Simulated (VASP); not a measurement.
# ScIn (P4/mmm) in VASP: further runs, part 2 of 3

VASP 6.6.1. The steps go on from the part before.

## (4) Relaxation of cell and atoms, PBEsol, target pressure 10 GPa, at which the enthalpy is minimised

INCAR reads:

```
PREC = Accurate ; ENCUT = 600
EDIFF = 1E-6 ; ISMEAR = 0
SIGMA = 0.05 ; LREAL = False
LASPH = True ; NELM = 100
ALGO = Normal ; ISIF = 3
LWAVE = False ; LCHARG = False
GGA = PS ; IBRION = 2
NSW = 80 ; EDIFFG = -0.001
PSTRESS = 100.0
```

KPOINTS reads:

```
regular mesh
0
Gamma
  7 7 5
```

POSCAR reads:

```
ScIn
1.0
    3.1949440000      0.0000000000      0.0000000000
    0.0000000000      3.1949440000      0.0000000000
    0.0000000000      0.0000000000      4.3797350000
Sc In
1 1
Direct
    0.0000000000      0.0000000000      0.0000000000
    0.5000000000      0.5000000000      0.5000000000
```

Potentials or basis: VASP PAW PBE potentials, release 64 (Sc_sv, In_d).

Command:

```bash
$ cat potpaw_PBE.64/Sc_sv/POTCAR potpaw_PBE.64/In_d/POTCAR > POTCAR
$ mpirun -np 1 vasp_std > vasp.out
```

OUTCAR:

```text
PREC = Accurate
   ENCUT = 600
   EDIFF = 1E-6
   ISMEAR = 0
   LREAL = False
   LASPH = True
   NELM = 100
   ISIF = 3
   GGA = PS
   IBRION = 2
   NSW = 80
   EDIFFG = -0.001
   PSTRESS = 100.0

 ion  position               nearest neighbor table
   1  0.000  0.000  0.000-   2 3.15   2 3.15   2 3.15   2 3.15   2 3.15   2 3.15   2 3.15   2 3.15

   2  0.500  0.500  0.500-   1 3.15   1 3.15   1 3.15   1 3.15   1 3.15   1 3.15   1 3.15   1 3.15

  LATTYP: Found a simple tetragonal cell.
 ALAT       =     3.1949440000
 C/A-ratio  =     1.3708331038

  Lattice vectors:

 A1 = (   3.1949440000,   0.0000000000,   0.0000000000)
 A2 = (   0.0000000000,   3.1949440000,   0.0000000000)
 A3 = (   0.0000000000,   0.0000000000,   4.3797350000)

Analysis of symmetry for initial positions (statically):
=====================================================================
 Subroutine PRICEL returns:
 Original cell was already a primitive cell.

 Routine SETGRP: Setting up the symmetry group for a
 simple tetragonal supercell.

 Subroutine GETGRP returns: Found 16 space group operations
 (whereof 16 operations were pure point group operations)
 out of a pool of 16 trial point group operations.

The static configuration has the point symmetry D_4h.

Analysis of symmetry for dynamics (positions and initial velocities):
=====================================================================
 Subroutine PRICEL returns:
 Original cell was already a primitive cell.

 Routine SETGRP: Setting up the symmetry group for a
 simple tetragonal supercell.

 Subroutine GETGRP returns: Found 16 space group operations
 (whereof 16 operations were pure point group operations)
 out of a pool of 16 trial point group operations.

The dynamic configuration has the point symmetry D_4h.

 Subroutine INISYM returns: Found 16 space group operations
 (whereof 16 operations are pure point group operations),
 and found     1 'primitive' translations

----------------------------------------------------------------------------------------

                                     Primitive cell

  volume of cell :      44.7069

  direct lattice vectors                    reciprocal lattice vectors
     3.194944000  0.000000000  0.000000000     0.312994531  0.000000000  0.000000000
     0.000000000  3.194944000  0.000000000     0.000000000  0.312994531  0.000000000
     0.000000000  0.000000000  4.379735000     0.000000000  0.000000000  0.228324316

  length of vectors
     3.194944000  3.194944000  4.379735000     0.312994531  0.312994531  0.228324316

  position of ions in fractional coordinates (direct lattice)
     0.000000000  0.000000000  0.000000000
     0.500000000  0.500000000  0.500000000

  ion indices of the primitive-cell ions
   primitive index   ion index
                 1           1
                 2           2

----------------------------------------------------------------------------------------

 KPOINTS: regular mesh

Automatic generation of k-mesh.
 Grid dimensions read from file:
 generate k-points for:    7    7    5

[... 53 lines left out ...]
 SYSTEM =  unknown system
   PREC   = accura    normal or accurate (medium, high low for compatibility)
   ISTART =      0    job   : 0-new  1-cont  2-samecut
   ICHARG =      2    charge: 1-file 2-atom 10-const
   ISPIN  =      1    spin polarized calculation?
   LNONCOLLINEAR =      F non collinear calculations
   LSORBIT =      F    spin-orbit coupling
   LASPH  =      T    aspherical Exc in radial PAW
   ENCUT  =  600.0 eV  44.10 Ry    6.64 a.u.   6.38  6.38  8.75*2*pi/ulx,y,z
   NELM   =    100;   NELMIN=  2; NELMDL= -5     # of ELM steps
   EDIFF  = 0.1E-05   stopping-criterion for ELM
   LREAL  =      F    real-space projection
   EDIFFG = -.1E-02   stopping-criterion for IOM
   NSW    =     80    number of steps for IOM
   IBRION =      2    ionic relax: 0-MD 1-quasi-New 2-CG
   NFREE  =      1    steps in history (QN), initial steepest desc. (CG)
   ISIF   =      3    stress and relaxation
   ISYM   =      2    0-nonsym 1-usesym 2-fastsym
   POTIM  = 0.5000    time-step for ionic-motion
   TEBEG  =    0.0;   TEEND  =   0.0 temperature during run
   PSTRESS=  100.0 pullay stress
   NELECT =      24.0000    total number of electrons
   NUPDOWN=      -1.0000    fix difference up-down
   EMIN   =  10.00;   EMAX   =-10.00  energy-range for DOS
   EFERMI =   0.00;   METHOD = LEGACY
   ISMEAR =     0;   SIGMA  =   0.05  broadening in eV -4-tet -1-fermi 0-gaus
   EFERMI_NEDOS =   21; number of points for ismear=-14 and -15
   IALGO  =     38    algorithm
   IMIX   =      4    mixing-type and parameters
     AMIX     =   0.40;   BMIX     =  1.00
     AMIX_MAG =   1.60;   BMIX_MAG =  1.00
  volume/ion in A,a.u.               =      22.35       150.85
  Fermi-wavevector in a.u.,A,eV,Ry     =   1.330517  2.514313 24.086065  1.770276
  Thomas-Fermi vector in A             =   2.459598
   LORBIT       =      0    0 simple, 1 ext, 2 COOP (PROOUT), +10 PAW based schemes
   GGA     = PS    functional components
   LHFCALC =     F    Hartree Fock is set to
   AEXX    =    0.0000 exact exchange contribution
   IVDW    =     0    specifies the selected vdW correction
   LEPSILON=     F    determine dielectric tensor
   LRPA    =     F    only Hartree local field effects (RPA)
 conjugate gradient relaxation of ions
 non-spin polarized calculation
 Gauss-broadening in eV      SIGMA  =   0.05
  energy-cutoff  :      600.00
  volume of cell :       44.71
 maximum number of plane-waves:      1503
 NGX is ok and might be reduce to    28
   NGX = 13   NGY = 13   NGZ = 17

--------------------------------------- Ionic step        1  -------------------------------------------

 number of electron      23.9999992 magnetization

 Free energy of the ion-electron system (eV)
  ---------------------------------------------------
  ext. energy  EPLUGINS =         0.00000000
  ---------------------------------------------------
  free energy    TOTEN  =       -10.56799278 eV

  energy without entropy =      -10.56561373  energy(sigma->0) =      -10.56680326

------------------------ aborting loop because EDIFF is reached ----------------------------------------

  FORCE on cell =-STRESS in cart. coord.  units (eV):
  Direction    XX          YY          ZZ          XY          YZ          ZX
  --------------------------------------------------------------------------------------
  -------------------------------------------------------------------------------------
  Total       -0.5873617     -0.5873617     -0.9765086      0.0000000      0.0000000     -0.0000000
  in kB      -21.0495042    -21.0495042    -34.9955077      0.0000000      0.0000000     -0.0000000
  external PRESSURE =    -125.6981720 kB  Pullay stress =     100.0000000 kB
[... 97 lines left out ...]
  energy  without entropy=      -10.4623510701  energy(sigma->0) =      -10.46381893

  enthalpy is  TOTEN    =        -8.0376228603 eV   P V=        2.4276639238

[... ionic steps 4 to 16 ...]

--------------------------------------- Ionic step       17  -------------------------------------------

 number of electron      23.9999994 magnetization

------------------------ aborting loop because EDIFF is reached ----------------------------------------
[... 71 lines left out ...]
--------------------------------------- Ionic step       19  -------------------------------------------

 number of electron      23.9999994 magnetization

 Free energy of the ion-electron system (eV)
  ---------------------------------------------------
  ext. energy  EPLUGINS =         0.00000000
  ---------------------------------------------------
  free energy    TOTEN  =       -10.46039259 eV

  energy without entropy =      -10.45721327  energy(sigma->0) =      -10.45880293

 E-fermi :   8.0757     XC(G=0): -11.4607

 val. band max:        8.0747934490   @ k =   0.1429   0.1429   0.0000
 cond. band min:       8.0774796098   @ k =   0.0000   0.0000   0.0000
 fundamental gap:      0.0026861608
 Fermi energy:         8.0757026846

 k-point     1 :       0.0000    0.0000    0.0000
  band No.  band energies     occupation
      1     -41.0332      2.00000
      2     -19.8352      2.00000
      3     -19.5845      2.00000
      4     -19.5845      2.00000
      5      -6.6310      2.00000
      6      -6.3608      2.00000
[... 433 lines left out ...]
      3     -19.8080      2.00000
      4     -19.5478      2.00000
      5      -6.4170      2.00000
      6      -6.3446      2.00000
[... 8 lines left out ...]
     15      10.7293      0.00000
     16      10.9787      0.00000

 [... further k-points ...]

------------------------ aborting loop because EDIFF is reached ----------------------------------------

  FORCE on cell =-STRESS in cart. coord.  units (eV):
  Direction    XX          YY          ZZ          XY          YZ          ZX
  --------------------------------------------------------------------------------------
  -------------------------------------------------------------------------------------
  Total        2.4234106      2.4234106      2.4223898      0.0000000      0.0000000      0.0000000
  in kB      100.0357443    100.0357443     99.9936083      0.0000000      0.0000000      0.0000000
  external PRESSURE =       0.0216990 kB  Pullay stress =     100.0000000 kB
[... 21 lines left out ...]
  energy  without entropy=      -10.4572132732  energy(sigma->0) =      -10.45880293

  enthalpy is  TOTEN    =        -8.0378479522 eV   P V=        2.4225446347

 reached required accuracy - stopping structural energy minimisation
```

It took 2.6 min on 1 thread of Intel Xeon Platinum 8124M at 3.00GHz (Skylake/Cascade Lake), shared host; peak memory 0.19 GiB.

What came out:

```yaml
Free_energy: -10.4604 eV
Relaxed_volume: 19.41 Å³/atom
Relaxed_cell: a = 3.060 Å, b = 3.060 Å, c = 4.144 Å, α = 90.00°, β = 90.00°, γ = 90.00°
Space_group_after_relaxing_to_0.1_Å: P4/mmm (No. 123)
Energy_change_on_relaxing_the_run_minimises_the_enthalpy: +53.8 meV/atom
Ionic_steps: 19
Pressure_after_relaxing: 10.0 GPa
Band_gap_on_the_k_mesh: zero (bands 12 and 13 overlap by 0.39 eV)
```

The path:
| step | energy change (eV) | largest force (eV/Å) | pressure (GPa) | volume (Å³) |
| --- | --- | --- | --- | --- |
| 1 | 0.0000 | 0.0000 | -2.57 | 44.71 |
| 2 | 0.6203 | 0.0000 | 28.14 | 34.29 |
| 3 | 0.1027 | 0.0000 | 9.77 | 38.90 |
| 4 | 0.1095 | 0.0000 | 10.05 | 38.78 |
| 5 | 0.1093 | 0.0000 | 10.06 | 38.79 |
| 6 | 0.1086 | 0.0000 | 10.05 | 38.80 |
| 7 | 0.1085 | 0.0000 | 10.05 | 38.80 |
| 8 | 0.1085 | 0.0000 | 10.05 | 38.80 |
| 9 | 0.1084 | 0.0000 | 10.05 | 38.80 |
| 10 | 0.1054 | 0.0000 | 9.90 | 38.85 |
| 11 | 0.1077 | 0.0000 | 9.97 | 38.81 |
| 12 | 0.1079 | 0.0000 | 10.02 | 38.81 |
| 13 | 0.1078 | 0.0000 | 10.04 | 38.81 |
| 14 | 0.1077 | 0.0000 | 10.04 | 38.81 |
| 15 | 0.1077 | 0.0000 | 10.01 | 38.81 |
| 16 | 0.1077 | 0.0000 | 10.01 | 38.81 |
| 17 | 0.1073 | 0.0000 | 9.99 | 38.82 |
| 18 | 0.1074 | 0.0000 | 9.97 | 38.82 |
| 19 | 0.1076 | 0.0000 | 10.00 | 38.81 |

Final structure:
```
Sc In
1.0
     3.06042    0.00000    0.00000
     0.00000    3.06042    0.00000
     0.00000    0.00000    4.14399
Sc In
1 1
Direct
  0.00000 0.00000 0.00000
  0.50000 0.50000 0.50000
```

Levels at points of the mesh, in eV from the Fermi level:
```csv
k point,band 10,band 11,band 12,band 13,band 14,band 15
"(0.00, 0.00, 0.00)",-9.34,-0.83,-0.16,0.00,2.91,2.91
```

Caveat: the cell is relaxed towards a set pressure, so the run minimises the enthalpy, not the energy; the PAW data sets were made with another functional, which shifts forces and pressure a little; spin-orbit coupling is left out, which moves the levels of the heavy elements.

(Part 2 of 3 ends here.)

The gap in the log of VASP goes by the Fermi energy; the results here count the filled bands.